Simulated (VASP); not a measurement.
# Hf3Ge (I4/mmm) in VASP: single point with PBEsol

Aim: the single point of Hf3Ge with PBEsol.

All numbers are computed with VASP 6.6.1; they aren't measurements. Logs are shortened: lines on timing, memory, paths and dates and some standing lists are left out, and cuts for length are marked.

## 1. The cell of the first run

The structure is tetragonal, space group I4/mmm (No. 139). The conventional cell has a = 4.212 Å, b = 4.212 Å, c = 9.153 Å, α = 90.00°, β = 90.00°, γ = 90.00°. Hf (site symmetry -4m2) has 8 Hf at 2.98 to 3.11 Å and 4 Ge at 3.11 Å within 3.9 Å. Within 3.9 Å of Hf (site symmetry 4/mmm) lie 4 Ge at 2.98 Å and 8 Hf at 3.11 Å. Ge (site symmetry 4/mmm) has 12 Hf at 2.98 to 3.11 Å within 3.9 Å.

## 2. Single point, PBEsol (strain +0.0200 x Voigt [1, 1, 0, 0, 0, 0])

Input file INCAR:

```
PREC = Accurate
ENCUT = 520
EDIFF = 1E-6
ISMEAR = 0
SIGMA = 0.15
LREAL = False
LASPH = True
NELM = 60
ALGO = Fast
ISIF = 2
LWAVE = False
LCHARG = False
GGA = PS
NBANDS = 30
```

Input file KPOINTS:

```
Automatic mesh
0
Gamma
  16 16 16
```

Input file POSCAR:

```
Hf3Ge
1.0
   -2.1062149045      2.1062149045      4.5765331001
    2.1062149045     -2.1062149045      4.5765331001
    2.1062149045      2.1062149045     -4.5765331001
Hf Ge
3 1
Direct
    0.7500000000      0.2500000000      0.5000000000
    0.2500000000      0.7500000000      0.5000000000
    0.5000000000      0.5000000000      0.0000000000
    0.0000000000      0.0000000000      0.0000000000
```

Potentials or basis: VASP PAW PBE potentials, release 64 (Hf_pv, Ge_d).

Started as:

```bash
$ cat potpaw_PBE.64/Hf_pv/POTCAR potpaw_PBE.64/Ge_d/POTCAR > POTCAR
$ mpirun -np 1 vasp_std > vasp.out
```

OUTCAR:

```text
PREC = Accurate
   ENCUT = 520
   EDIFF = 1E-6
   ISMEAR = 0
   LREAL = False
   LASPH = True
   NELM = 60
   ISIF = 2
   GGA = PS

 ion  position               nearest neighbor table
   1  0.750  0.250  0.500-   2 2.98   2 2.98   2 2.98   2 2.98   4 3.11   3 3.11   4 3.11   4 3.11
                             3 3.11   3 3.11   4 3.11   3 3.11
   2  0.250  0.750  0.500-   1 2.98   1 2.98   1 2.98   1 2.98   4 3.11   3 3.11   4 3.11   3 3.11
                             4 3.11   4 3.11   3 3.11   3 3.11
   3  0.500  0.500  0.000-   4 2.98   4 2.98   4 2.98   4 2.98   2 3.11   1 3.11   2 3.11   1 3.11
                             2 3.11   2 3.11   1 3.11   1 3.11
   4  0.000  0.000  0.000-   3 2.98   3 2.98   3 2.98   3 2.98   2 3.11   1 3.11   2 3.11   2 3.11
                             1 3.11   1 3.11   2 3.11   1 3.11

  LATTYP: Found a body centered tetragonal cell.
 ALAT       =     4.2124298090
 C/A-ratio  =     2.1728709119

  Lattice vectors:

 A1 = (  -2.1062149045,   2.1062149045,   4.5765331001)
 A2 = (   2.1062149045,  -2.1062149045,   4.5765331001)
 A3 = (   2.1062149045,   2.1062149045,  -4.5765331001)

Analysis of symmetry for initial positions (statically):
=====================================================================
 Subroutine PRICEL returns:
 Original cell was already a primitive cell.

 Routine SETGRP: Setting up the symmetry group for a
 body centered tetragonal supercell.

 Subroutine GETGRP returns: Found 16 space group operations
 (whereof 16 operations were pure point group operations)
 out of a pool of 16 trial point group operations.

The static configuration has the point symmetry D_4h.

Analysis of symmetry for dynamics (positions and initial velocities):
=====================================================================
 Subroutine PRICEL returns:
 Original cell was already a primitive cell.

 Routine SETGRP: Setting up the symmetry group for a
 body centered tetragonal supercell.

 Subroutine GETGRP returns: Found 16 space group operations
 (whereof 16 operations were pure point group operations)
 out of a pool of 16 trial point group operations.

The dynamic configuration has the point symmetry D_4h.

 Subroutine INISYM returns: Found 16 space group operations
 (whereof 16 operations are pure point group operations),
 and found     1 'primitive' translations

----------------------------------------------------------------------------------------

                                     Primitive cell

  volume of cell :      81.2086

  direct lattice vectors                    reciprocal lattice vectors
    -2.106214904  2.106214904  4.576533100     0.000000000  0.237392680  0.109253006
     2.106214904 -2.106214904  4.576533100     0.237392680  0.000000000  0.109253006
     2.106214904  2.106214904 -4.576533100     0.237392680  0.237392680  0.000000000

  length of vectors
     5.460488775  5.460488775  5.460488775     0.261326431  0.261326431  0.335723947

  position of ions in fractional coordinates (direct lattice)
     0.750000000  0.250000000  0.500000000
     0.250000000  0.750000000  0.500000000
     0.500000000  0.500000000  0.000000000
     0.000000000  0.000000000  0.000000000

  ion indices of the primitive-cell ions
   primitive index   ion index
                 1           1
                 2           2
                 3           3
                 4           4

----------------------------------------------------------------------------------------

 KPOINTS: Automatic mesh

Automatic generation of k-mesh.
 Grid dimensions read from file:
 generate k-points for:   16   16   16

 Generating k-lattice:

  Cartesian coordinates                     Fractional coordinates (reciprocal lattice)
     0.000000000  0.014837042  0.006828313     0.062500000 -0.000000000  0.000000000
     0.014837042  0.000000000  0.006828313    -0.000000000  0.062500000  0.000000000
     0.014837042  0.014837042  0.000000000     0.000000000  0.000000000  0.062500000

  Length of vectors
     0.016332902  0.016332902  0.020982747

  Shift w.r.t. Gamma in fractional coordinates (k-lattice)
     0.000000000  0.000000000  0.000000000

 Subroutine IBZKPT returns following result:
 ===========================================

 Found    349 irreducible k-points:

 Following reciprocal coordinates:
            Coordinates               Weight
  0.000000  0.000000  0.000000      1.000000
  0.062500 -0.000000  0.000000      8.000000
  0.125000 -0.000000  0.000000      8.000000
  0.187500  0.000000  0.000000      8.000000
  0.250000 -0.000000  0.000000      8.000000
  0.312500 -0.000000  0.000000      8.000000
[... 16 lines left out ...]
 -0.125000  0.062500 -0.000000     16.000000
 -0.062500  0.062500  0.000000      4.000000
 [... further k-points ...]
   k-points           NKPTS =    349   k-points in BZ     NKDIM =    349   number of bands    NBANDS=     30
   number of dos      NEDOS =    301   number of ions     NIONS =      4
   total plane-waves  NPLWV =  74088
   dimension x,y,z NGX =    42 NGY =   42 NGZ =   42
   dimension x,y,z NGXF=    84 NGYF=   84 NGZF=   84
   ions per type =               3   1
   NGX,Y,Z   is equivalent  to a cutoff of  12.79, 12.79, 12.79 a.u.
   NGXF,Y,Z  is equivalent  to a cutoff of  25.57, 25.57, 25.57 a.u.
 SYSTEM =  unknown system
   PREC   = accura    normal or accurate (medium, high low for compatibility)
   ISTART =      0    job   : 0-new  1-cont  2-samecut
   ICHARG =      2    charge: 1-file 2-atom 10-const
   ISPIN  =      1    spin polarized calculation?
   LNONCOLLINEAR =      F non collinear calculations
   LSORBIT =      F    spin-orbit coupling
   LASPH  =      T    aspherical Exc in radial PAW
   ENCUT  =  520.0 eV  38.22 Ry    6.18 a.u.  10.15 10.15 10.15*2*pi/ulx,y,z
   NELM   =     60;   NELMIN=  2; NELMDL= -5     # of ELM steps
   EDIFF  = 0.1E-05   stopping-criterion for ELM
   LREAL  =      F    real-space projection
   EDIFFG = 0.1E-04   stopping-criterion for IOM
   NSW    =      0    number of steps for IOM
   IBRION =     -1    ionic relax: 0-MD 1-quasi-New 2-CG
   NFREE  =      0    steps in history (QN), initial steepest desc. (CG)
   ISIF   =      2    stress and relaxation
   ISYM   =      2    0-nonsym 1-usesym 2-fastsym
   POTIM  = 0.5000    time-step for ionic-motion
   TEBEG  =    0.0;   TEEND  =   0.0 temperature during run
   PSTRESS=    0.0 pullay stress
   NELECT =      44.0000    total number of electrons
   NUPDOWN=      -1.0000    fix difference up-down
   EMIN   =  10.00;   EMAX   =-10.00  energy-range for DOS
   EFERMI =   0.00;   METHOD = LEGACY
   ISMEAR =     0;   SIGMA  =   0.15  broadening in eV -4-tet -1-fermi 0-gaus
   EFERMI_NEDOS =   21; number of points for ismear=-14 and -15
   IALGO  =     68    algorithm
   IMIX   =      4    mixing-type and parameters
     AMIX     =   0.40;   BMIX     =  1.00
     AMIX_MAG =   1.60;   BMIX_MAG =  1.00
  volume/ion in A,a.u.               =      20.30       137.01
  Fermi-wavevector in a.u.,A,eV,Ry     =   1.334622  2.522071 24.234927  1.781217
  Thomas-Fermi vector in A             =   2.463390
   LORBIT       =      0    0 simple, 1 ext, 2 COOP (PROOUT), +10 PAW based schemes
   GGA     = PS    functional components
   LHFCALC =     F    Hartree Fock is set to
   AEXX    =    0.0000 exact exchange contribution
   IVDW    =     0    specifies the selected vdW correction
   LEPSILON=     F    determine dielectric tensor
   LRPA    =     F    only Hartree local field effects (RPA)
 non-spin polarized calculation
 RMM-DIIS sequential band-by-band and
 Gauss-broadening in eV      SIGMA  =   0.15
  energy-cutoff  :      520.00
  volume of cell :       81.21
 maximum number of plane-waves:      2205
 NGX is ok and might be reduce to    42
   NGX = 21   NGY = 21   NGZ = 21

 number of electron      43.9999996 magnetization

 Free energy of the ion-electron system (eV)
  ---------------------------------------------------
  ext. energy  EPLUGINS =         0.00000000
  ---------------------------------------------------
  free energy    TOTEN  =       -37.59866580 eV

  energy without entropy =      -37.56869442  energy(sigma->0) =      -37.58368011

 E-fermi :   5.6096     XC(G=0): -11.6674

 val. band max:        5.6038961769   @ k =  -0.3750   0.3750   0.2500
 cond. band min:       5.6103426998   @ k =  -0.4375   0.0625   0.0000
 fundamental gap:      0.0064465229
 Fermi energy:         5.6095850345

 k-point     1 :       0.0000    0.0000    0.0000
  band No.  band energies     occupation
      1     -25.2581      2.00000
      2     -25.1325      2.00000
      3     -25.1325      2.00000
      4     -25.0698      2.00000
      5     -25.0698      2.00000
      6     -24.8177      2.00000
[... 22 lines left out ...]
     29       9.5163      0.00000
     30       9.8047      0.00000

 k-point     2 :       0.0625   -0.0000    0.0000
  band No.  band energies     occupation
      1     -25.2553      2.00000
      2     -25.1412      2.00000
      3     -25.1369      2.00000
      4     -25.0596      2.00000
      5     -25.0595      2.00000
      6     -24.8146      2.00000
[... 22 lines left out ...]
     29       9.3287      0.00000
     30       9.6177      0.00000

 k-point     3 :       0.1250   -0.0000    0.0000
  band No.  band energies     occupation
      1     -25.2464      2.00000
      2     -25.1602      2.00000
      3     -25.1451      2.00000
      4     -25.0349      2.00000
      5     -25.0340      2.00000
      6     -24.8066      2.00000
[... 22 lines left out ...]
     29       9.1247      0.00000
     30       9.7164      0.00000

 k-point     4 :       0.1875    0.0000    0.0000
  band No.  band energies     occupation
      1     -25.2324      2.00000
      2     -25.1802      2.00000
      3     -25.1525      2.00000
      4     -25.0023      2.00000
      5     -24.9982      2.00000
      6     -24.7970      2.00000
[... 616 lines left out ...]
     29       9.0090      0.00000
     30       9.7538      0.00000

 k-point    23 :      -0.1250    0.0625   -0.0000
  band No.  band energies     occupation
      1     -25.2506      2.00000
      2     -25.1567      2.00000
      3     -25.1389      2.00000
      4     -25.0612      2.00000
      5     -25.0104      2.00000
      6     -24.8036      2.00000
[... 22 lines left out ...]
     29       9.2563      0.00000
     30       9.6575      0.00000

 k-point    24 :      -0.0625    0.0625    0.0000
  band No.  band energies     occupation
      1     -25.2557      2.00000
      2     -25.1418      2.00000
      3     -25.1336      2.00000
      4     -25.0711      2.00000
      5     -25.0436      2.00000
      6     -24.8116      2.00000
[... 22 lines left out ...]
     29       9.5077      0.00000
     30       9.5171      0.00000

 [... further k-points ...]

------------------------ aborting loop because EDIFF is reached ----------------------------------------

  FORCE on cell =-STRESS in cart. coord.  units (eV):
  Direction    XX          YY          ZZ          XY          YZ          ZX
  --------------------------------------------------------------------------------------
  -------------------------------------------------------------------------------------
  Total       -2.9449973     -2.9449973     -1.4796674      0.0000000      0.0000000      0.0000000
  in kB      -58.1023262    -58.1023262    -29.1925968      0.0000000      0.0000000      0.0000000
  external PRESSURE =     -48.4657497 kB  Pullay stress =       0.0000000 kB

 VOLUME and BASIS-vectors are now :
 -----------------------------------------------------------------------------
  energy-cutoff  :      520.00
  volume of cell :       81.21
      direct lattice vectors                 reciprocal lattice vectors
    -2.106214904  2.106214904  4.576533100     0.000000000  0.237392680  0.109253006
     2.106214904 -2.106214904  4.576533100     0.237392680  0.000000000  0.109253006
     2.106214904  2.106214904 -4.576533100     0.237392680  0.237392680  0.000000000

 POSITION                                       TOTAL-FORCE (eV/Angst)
 -----------------------------------------------------------------------------------
      0.00000      2.10621      2.28827         0.000000      0.000000     -0.000000
      2.10621      0.00000      2.28827        -0.000000     -0.000000     -0.000000
      0.00000      0.00000      4.57653        -0.000000      0.000000      0.000000
      0.00000      0.00000      0.00000        -0.000000      0.000000      0.000000
 -----------------------------------------------------------------------------------
    total drift:                               -0.000000     -0.000000      0.000000

  FREE ENERGIE OF THE ION-ELECTRON SYSTEM (eV)
  ---------------------------------------------------
  free  energy   TOTEN  =       -37.5986657968 eV

  energy  without entropy=      -37.5686944224  energy(sigma->0) =      -37.58368011
```

Wall time 36 min (1 thread of Intel Xeon 8259CL, shared host); peak memory 0.82 GiB.

What came out:

```
Free energy            : -37.5987 eV
Pressure               : -4.8 GPa
Band gap on the k mesh : zero (bands 22 and 23 overlap by 1.22 eV)
```

Stress tensor (GPa, compression positive):
```
-5.81  0.00  0.00
 0.00 -5.81  0.00
 0.00  0.00 -2.92
```

Caveat: the cell differs from its parent crystal (strain +0.0200 x Voigt [1, 1, 0, 0, 0, 0]); the cell stands under tension; the PAW data sets were made with another functional, which shifts forces and pressure a little; spin-orbit coupling is left out, which moves the levels of the heavy elements.
